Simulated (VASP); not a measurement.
# SnBr2 (P-3m1): band edges, masses and strain, part 8 of 11

The runs below take SnBr2 at its given cell and follow the band edges through several levels. The start is a computed cell from the Materials Project.

VASP 6.6.1, plane waves and PAW; the level of theory is named at each step.

So far, least gap on mesh and path (eV): step 3 (bands on a dense mesh) 1.75; step 8 (bands on the mesh of the strain series) 1.75; step 10 (bands of the strained cell, strain hydrostatic -0.5 %) 1.76; step 12 (bands of the strained cell, strain hydrostatic 0.5 %) 1.74; step 14 (bands of the strained cell, strain along x -0.5 %) 1.76.

### Step 15. Strained cell, atoms relaxed, strain along x 0.5 %

Level of this step: PBEsol; plane waves and PAW (Sn_d, Br) (VASP).

INCAR

```
SYSTEM = SnBr2
PREC = Accurate
ENCUT = 400
EDIFF = 1E-06
NELM = 100
ISMEAR = 0
SIGMA = 0.02
LREAL = .FALSE.
ALGO = Normal
GGA = PS
NBANDS = 20
LORBIT = 11
LWAVE = .FALSE.
LCHARG = .FALSE.
KPAR = 4
IBRION = 2
NSW = 30
ISIF = 2
EDIFFG = -0.003
```

POSCAR

```
SnBr2
1.0
    4.3514588530      0.0000000000      0.0000000000
   -2.1757294265      3.7497252830      0.0000000000
    0.0000000000      0.0000000000      6.5599050000
Sn Br
1 2
Direct
    0.0000000000      0.0000000000      0.5000000000
    0.6666666670      0.3333333330      0.2505099440
    0.3333333330      0.6666666670      0.7494900560
```

KPOINTS

```
Automatic mesh
0
Gamma
8 8 4
0 0 0
```

PAW data sets: Sn_d and Br (PBE family, release 64).

Run with:

```
$ mpirun -np 4 vasp_std
```

Log:

```text
[... set-up lines as in an earlier step ...]
 entering main loop
       N       E                     dE             d eps       ncg     rms          rms(c)
DAV:   1     0.217309612224E+03    0.21731E+03   -0.11524E+04  3140   0.125E+03
DAV:   2     0.148436675456E+02   -0.20247E+03   -0.19474E+03  3660   0.317E+02
DAV:   3    -0.962183343448E+01   -0.24466E+02   -0.24132E+02  3776   0.113E+02
DAV:   4    -0.104020017675E+02   -0.78017E+00   -0.77877E+00  3620   0.239E+01
[...]
DAV:  11    -0.101442516967E+02   -0.40862E-04   -0.77307E-05  3548   0.584E-02    0.604E-03
DAV:  12    -0.101442530336E+02   -0.13370E-05   -0.93185E-06  3712   0.195E-02    0.350E-03
DAV:  13    -0.101442533986E+02   -0.36502E-06   -0.65957E-07  2684   0.482E-03
   1 F= -.10144253E+02 E0= -.10144253E+02  d E =-.101443E+02
[... from here on, the cycles between the ionic steps are left out ...]
   2 F= -.10144318E+02 E0= -.10144318E+02  d E =-.642678E-04
   3 F= -.10144437E+02 E0= -.10144437E+02  d E =-.184030E-03
   4 F= -.10144353E+02 E0= -.10144353E+02  d E =-.992938E-04
   5 F= -.10144458E+02 E0= -.10144458E+02  d E =-.204301E-03
   6 F= -.10144458E+02 E0= -.10144458E+02  d E =-.204169E-03
   7 F= -.10144459E+02 E0= -.10144459E+02  d E =-.174931E-05
 trial-energy change:   -0.000002  1 .order   -0.000002   -0.000002   -0.000001
 step:   6.7746(harm=  6.7746)  dis= 0.00104  next Energy=   -10.144461 (dE=-0.362E-05)
 reached required accuracy - stopping structural energy minimisation
```

It took 32 s on 4 MPI ranks of Intel Xeon 6975P-C (Granite Rapids), shared host; peak memory 1.1 GiB.

From OUTCAR (step 15):

```text
  Total       -0.3583683     -0.2886237     -0.0973249      0.0000000      0.0104979      0.0000000
  in kB       -5.3642406     -4.3202686     -1.4568089      0.0000000      0.1571385      0.0000000
  external PRESSURE =      -3.7137727 kB  Pullay stress =       0.0000000 kB

 POSITION                                       TOTAL-FORCE (eV/Angst)
 -----------------------------------------------------------------------------------
      0.00000      0.00000      3.27995         0.000000      0.000000      0.000000
      2.17573      1.24649      1.64999         0.000000     -0.002234     -0.000800
     -0.00000      2.50324      4.90991         0.000000      0.002234      0.000800
 -----------------------------------------------------------------------------------
    total drift:                               -0.000000     -0.000000      0.000000

  FREE ENERGIE OF THE ION-ELECTRON SYSTEM (eV)
  ---------------------------------------------------
  free  energy   TOTEN  =       -10.1444593173 eV

  energy  without entropy=      -10.1444593173  energy(sigma->0) =      -10.14445932

[... 2 parts as in an earlier step ...]

[... 2 further parts left out ...]
[key lines of the parts left out:]
E-fermi :   1.3210
```

Step by step:

```csv
step,energy less that of the first step (eV),largest force (eV/Å)
1,0.0000,0.0269
2,-0.0001,0.0220
3,-0.0002,0.0088
4,-0.0001,0.0199
5,-0.0002,0.0034
6,-0.0002,0.0033
7,-0.0002,0.0024
```

The relaxed structure:

```cif
data_structure
_symmetry_space_group_name_H-M 'P 1'
_symmetry_Int_Tables_number 1
_cell_length_a 4.3515
_cell_length_b 4.3352
_cell_length_c 6.5599
_cell_angle_alpha 90.000
_cell_angle_beta 90.000
_cell_angle_gamma 120.124
_cell_volume 107.04
loop_
_atom_site_label
_atom_site_type_symbol
_atom_site_fract_x
_atom_site_fract_y
_atom_site_fract_z
_atom_site_occupancy
Sn1 Sn 0.00000 0.00000 0.50000 1
Br2 Br 0.66621 0.33242 0.25153 1
Br3 Br 0.33379 0.66758 0.74847 1
```

From the first step to the last the energy fell by 0.000 eV, and the largest move was 0.007 Å (Br3 and 1 other atom alike).

### Step 16. Bands of the strained cell, strain along x 0.5 %

INCAR: that of step 15 with these lines changed.

```diff
@@ -10,3 +10,3 @@
 GGA = PS
-NBANDS = 20
+NBANDS = 27
 LORBIT = 11
@@ -15,5 +15,2 @@
 KPAR = 4
-IBRION = 2
-NSW = 30
 ISIF = 2
-EDIFFG = -0.003
```

POSCAR

```
SnBr2
1.0
    4.3514588530      0.0000000000      0.0000000000
   -2.1757294265      3.7497252830      0.0000000000
    0.0000000000      0.0000000000      6.5599050000
Sn Br
1 2
Direct
    0.0000000000      0.0000000000      0.5000000000
    0.6662105669      0.3324211329      0.2515268389
    0.3337894331      0.6675788671      0.7484731611
```

KPOINTS is that of step 15.

KPOINTS_OPT

```
Line mode
16
Line-mode
Reciprocal
  0.00000000   0.00000000   0.00000000 GAMMA
  0.66833750  -0.33416875   0.00000000 X

  0.66833750  -0.33416875   0.00000000 X
  0.50000000   0.00000000   0.00000000 S

  0.50000000   0.00000000   0.00000000 S
  0.50000000   0.00000000   0.50000000 R

  0.50000000   0.00000000   0.50000000 R
  0.66833750  -0.33416875   0.50000000 A

  0.66833750  -0.33416875   0.50000000 A
  0.00000000   0.00000000   0.50000000 Z

  0.00000000   0.00000000   0.50000000 Z
  0.00000000   0.00000000   0.00000000 GAMMA

  0.00000000   0.00000000   0.00000000 GAMMA
  0.00000000   0.50000000   0.00000000 Y

  0.00000000   0.50000000   0.00000000 Y
  0.33166250   0.33416875   0.00000000 X1

  0.33166250   0.33416875   0.00000000 X1
  0.33166250   0.33416875   0.50000000 A1

  0.33166250   0.33416875   0.50000000 A1
  0.00000000   0.50000000   0.50000000 T

  0.00000000   0.50000000   0.50000000 T
  0.00000000   0.50000000   0.00000000 Y

  0.00000000   0.00000000   0.50000000 Z
  0.00000000   0.50000000   0.50000000 T
```

Run with:

```
$ mpirun -np 4 vasp_std
```

Log:

```text
[... set-up lines as in an earlier step ...]
 entering main loop
       N       E                     dE             d eps       ncg     rms          rms(c)
DAV:   1     0.218687044979E+03    0.21869E+03   -0.10869E+04  4340   0.918E+02
DAV:   2     0.191778748602E+02   -0.19951E+03   -0.18495E+03  4504   0.277E+02
DAV:   3    -0.946275073918E+01   -0.28641E+02   -0.28223E+02  5200   0.978E+01
DAV:   4    -0.103986821127E+02   -0.93593E+00   -0.93463E+00  5003   0.202E+01
[...]
DAV:  10    -0.101444159210E+02   -0.12075E-03   -0.26799E-04  4739   0.791E-02    0.402E-02
DAV:  11    -0.101444588013E+02   -0.42880E-04   -0.86302E-05  4871   0.503E-02    0.105E-02
DAV:  12    -0.101444584827E+02    0.31862E-06   -0.89724E-06  5215   0.167E-02
   1 F= -.10144458E+02 E0= -.10144458E+02  d E =-.140434E-15
 Start KPOINTS_OPT (optional k-point list driver)
k-point batch [1-78\192]
       N       E                     dE             ncg
DAV:   1    -0.291491393284E+04   -0.51946E+05     4405
DAV:   2    -0.185412542357E+05   -0.15626E+05     4516
DAV:   3    -0.208157469898E+05   -0.22745E+04     5172
DAV:   4    -0.208934414056E+05   -0.77694E+02     5117
DAV:   5    -0.208950488413E+05   -0.16074E+01     6014
DAV:   6    -0.208950888994E+05   -0.40058E-01     5266
DAV:   7    -0.208950917129E+05   -0.28135E-02     6647
DAV:   8    -0.208950917235E+05   -0.10541E-04     4379
DAV:   9    -0.208950917238E+05   -0.30026E-06     3992
[...]
k-point batch [157-192\192]
       N       E                     dE             ncg
DAV:   1     0.302444041447E+05   -0.22754E+05     2026
DAV:   2     0.230925024551E+05   -0.71519E+04     2094
DAV:   3     0.220843807861E+05   -0.10081E+04     2336
DAV:   4     0.220518605243E+05   -0.32520E+02     2316
DAV:   5     0.220511883886E+05   -0.67214E+00     2779
DAV:   6     0.220511726262E+05   -0.15762E-01     2475
DAV:   7     0.220511716145E+05   -0.10117E-02     3030
DAV:   8     0.220511716103E+05   -0.41450E-05     2043
DAV:   9     0.220511716102E+05   -0.14135E-06     1875
```

Elapsed: 34 s, on 4 MPI ranks; peak memory 1.3 GiB.

OUTCAR, selected parts (step 16):

```text
  Total       -0.3569532     -0.2886223     -0.0956376      0.0000000      0.0097103      0.0000000
  in kB       -5.3430596     -4.3202469     -1.4315529      0.0000000      0.1453489      0.0000000
  external PRESSURE =      -3.6982865 kB  Pullay stress =       0.0000000 kB

 POSITION                                       TOTAL-FORCE (eV/Angst)
 -----------------------------------------------------------------------------------
      0.00000      0.00000      3.27995         0.000000      0.000000      0.000000
      2.17573      1.24649      1.64999        -0.000000     -0.002279     -0.000142
     -0.00000      2.50324      4.90991         0.000000      0.002279      0.000142
 -----------------------------------------------------------------------------------
    total drift:                               -0.000000     -0.000000      0.000000

  FREE ENERGIE OF THE ION-ELECTRON SYSTEM (eV)
  ---------------------------------------------------
  free  energy   TOTEN  =       -10.1444584827 eV

  energy  without entropy=      -10.1444584827  energy(sigma->0) =      -10.14445848

[... 2 parts as in an earlier step ...]

[... 1 further part left out ...]
[key lines of the parts left out:]
E-fermi :   1.2630
```

The electronic bands at the labelled points (eV, zero at the valence-band top; v1 is the highest filled band, c1 the lowest empty one):

```
          point     v4     v3     v2     v1    c1    c2    c3    c4
              Γ  -1.83  -1.82  -1.39  -1.19  1.96  3.45  3.47  6.59
0.53 of the way  -2.19  -2.09  -1.53  -0.22  3.22  3.34  4.09  6.51
              X  -2.93  -2.09  -2.08  -0.34  4.14  4.15  4.40  6.67
0.47 of the way  -2.79  -2.03  -1.92  -0.36  3.42  4.11  4.57  6.03
              S  -2.80  -1.87  -1.67  -0.49  2.72  4.04  4.68  5.60
0.47 of the way  -2.65  -1.75  -1.74  -0.61  2.83  4.14  4.45  5.86
              R  -2.37  -1.86  -1.80  -0.64  2.94  4.19  4.28  6.20
0.47 of the way  -2.73  -1.72  -1.62  -0.31  3.25  3.92  4.22  6.66
              A  -3.17  -1.58  -1.58   0.00  3.57  3.58  4.28  7.72
0.47 of the way  -2.39  -1.79  -1.78  -0.26  3.09  3.69  4.12  6.62
              Z  -1.95  -1.74  -1.73  -0.33  1.74  3.33  3.35  7.50
0.47 of the way  -1.92  -1.77  -1.76  -0.59  1.85  3.38  3.40  6.96
              Γ  -1.83  -1.82  -1.39  -1.19  1.96  3.45  3.47  6.59
0.53 of the way  -2.56  -1.64  -1.53  -0.29  2.58  3.69  3.85  6.29
              Y  -2.78  -1.88  -1.68  -0.52  2.69  4.02  4.68  5.60
0.53 of the way  -2.77  -2.03  -1.93  -0.38  3.38  4.10  4.58  6.02
             X1  -2.93  -2.09  -2.08  -0.34  4.14  4.15  4.40  6.67
0.47 of the way  -3.04  -1.84  -1.84  -0.18  3.87  3.89  4.34  6.96
             A1  -3.17  -1.58  -1.58   0.00  3.57  3.58  4.28  7.72
0.47 of the way  -2.80  -1.70  -1.60  -0.26  3.29  3.85  4.22  6.78
              T  -2.36  -1.88  -1.80  -0.65  2.91  4.19  4.26  6.21
0.53 of the way  -2.64  -1.76  -1.75  -0.63  2.80  4.13  4.45  5.87
              Y  -2.78  -1.88  -1.68  -0.52  2.69  4.02  4.68  5.60
      jump to Z  -1.95  -1.74  -1.73  -0.33  1.74  3.33  3.35  7.50
0.53 of the way  -2.21  -1.96  -1.79  -0.41  2.76  3.92  3.94  6.48
              T  -2.36  -1.88  -1.80  -0.65  2.91  4.19  4.26  6.21
```

Of the projections kept (Sn, Br), the largest for each band there; the rest of the weight can lie on other orbitals:

| point | v4 | v3 | v2 | v1 | c1 | c2 | c3 | c4 |
| --- | --- | --- | --- | --- | --- | --- | --- | --- |
| Γ | Br 0.97 | Br 0.97 | Br 0.95 | Br 0.68 | Sn 0.78 | Sn 0.80 | Sn 0.80 | Br 0.55 |
| X | Br 0.81 | Br 0.98 | Br 0.98 | Br 0.68 | Sn 0.53 | Sn 0.53 | Sn 0.61 | Br 0.77 |
| S | Br 0.87 | Br 0.96 | Br 0.97 | Br 0.67 | Sn 0.66 | Sn 0.68 | Sn 0.53 | Br 0.63 |
| R | Br 0.85 | Br 0.97 | Br 0.95 | Br 0.68 | Sn 0.55 | Sn 0.64 | Sn 0.65 | Br 0.59 |
| A | Br 0.82 | Br 0.98 | Br 0.98 | Br 0.70 | Sn 0.60 | Sn 0.61 | Sn 0.63 | Br 0.82 |
| Z | Br 0.91 | Br 0.97 | Br 0.97 | Br 0.72 | Sn 0.82 | Sn 0.82 | Sn 0.82 | Br 0.60 |

For the least gap on mesh and path, step 8 gave 1.75 eV; this run, with strain along x 0.5 %, gives 1.74 eV.

### Step 17. Strained cell, atoms relaxed

INCAR: that of step 16 with these lines changed.

```diff
@@ -10,3 +10,3 @@
 GGA = PS
-NBANDS = 27
+NBANDS = 20
 LORBIT = 11
@@ -15,2 +15,5 @@
 KPAR = 4
+IBRION = 2
+NSW = 30
 ISIF = 2
+EDIFFG = -0.003
```

POSCAR

```
SnBr2
1.0
    4.3298098040      0.0000000000      0.0000000000
   -2.1649049020      3.7309766566      0.0000000000
    0.0000000000      0.0000000000      6.5599050000
Sn Br
1 2
Direct
    0.0000000000      0.0000000000      0.5000000000
    0.6666666670      0.3333333330      0.2505099440
    0.3333333330      0.6666666670      0.7494900560
```

KPOINTS is that of step 16.

Run with:

```
$ mpirun -np 4 vasp_std
```

Log:

```text
[... set-up lines as in an earlier step ...]
 entering main loop
       N       E                     dE             d eps       ncg     rms          rms(c)
DAV:   1     0.216511215048E+03    0.21651E+03   -0.11563E+04  3124   0.125E+03
DAV:   2     0.149805271935E+02   -0.20153E+03   -0.19349E+03  3628   0.316E+02
DAV:   3    -0.959594024447E+01   -0.24576E+02   -0.24173E+02  3724   0.114E+02
DAV:   4    -0.103925700945E+02   -0.79663E+00   -0.79531E+00  3636   0.241E+01
[...]
DAV:  11    -0.101465764763E+02   -0.37535E-04   -0.71638E-05  3592   0.571E-02    0.637E-03
DAV:  12    -0.101465780204E+02   -0.15441E-05   -0.87733E-06  3700   0.188E-02    0.353E-03
DAV:  13    -0.101465783411E+02   -0.32073E-06   -0.60811E-07  2640   0.456E-03
   1 F= -.10146578E+02 E0= -.10146578E+02  d E =-.101466E+02
[... from here on, the cycles between the ionic steps are left out ...]
   2 F= -.10146646E+02 E0= -.10146646E+02  d E =-.675350E-04
   3 F= -.10146768E+02 E0= -.10146768E+02  d E =-.189811E-03
   4 F= -.10146663E+02 E0= -.10146663E+02  d E =-.846561E-04
   5 F= -.10146785E+02 E0= -.10146785E+02  d E =-.207026E-03
   6 F= -.10146786E+02 E0= -.10146786E+02  d E =-.207172E-03
   7 F= -.10146787E+02 E0= -.10146787E+02  d E =-.156883E-05
 trial-energy change:   -0.000002  1 .order   -0.000001   -0.000002   -0.000001
 step:   4.4972(harm=  4.4972)  dis= 0.00063  next Energy=   -10.146788 (dE=-0.206E-05)
 reached required accuracy - stopping structural energy minimisation
```

Wall time 32 s (4 MPI ranks); peak memory 1.1 GiB; 2.1 min of CPU time.

OUTCAR, selected parts (step 17):

```text
  Total       -0.2519444     -0.1821115     -0.0853892      0.0000000      0.0106390      0.0000000
  in kB       -3.8091348     -2.7533344     -1.2909957      0.0000000      0.1608504      0.0000000
  external PRESSURE =      -2.6178216 kB  Pullay stress =       0.0000000 kB

 POSITION                                       TOTAL-FORCE (eV/Angst)
 -----------------------------------------------------------------------------------
      0.00000      0.00000      3.27995         0.000000      0.000000      0.000000
      2.16490      1.24013      1.63669         0.000000     -0.001648      0.000631
     -0.00000      2.49085      4.92321        -0.000000      0.001648     -0.000631
 -----------------------------------------------------------------------------------
    total drift:                               -0.000000      0.000000      0.000000

  FREE ENERGIE OF THE ION-ELECTRON SYSTEM (eV)
  ---------------------------------------------------
  free  energy   TOTEN  =       -10.1467870824 eV

  energy  without entropy=      -10.1467870824  energy(sigma->0) =      -10.14678708

[... 2 parts as in an earlier step ...]

[... 2 further parts left out ...]
[key lines of the parts left out:]
E-fermi :   1.3529
```

(Continued in part 9 of 11.)

[Lines on the potential files, build, host, timing and source positions are cut from VASP's logs without a mark.]

[Logs are printed without paths, hosts, clocks, repeated set-up lines and the standing remarks that a program may print on its own settings, such as how far it seeks lower states.]

[Hosts, paths, dates, database ids (printed as entryN), source tags and the programs' standing remarks are cut or masked in the printed files.]

[In band tables of VASP the shares of atoms and orbitals are scaled to a sum of 1 inside the atoms' spheres.]

[Gaps and slopes under strain along one axis are those of the sampled path and mesh points; where strain splits equal valleys, another of them can be the edge.]
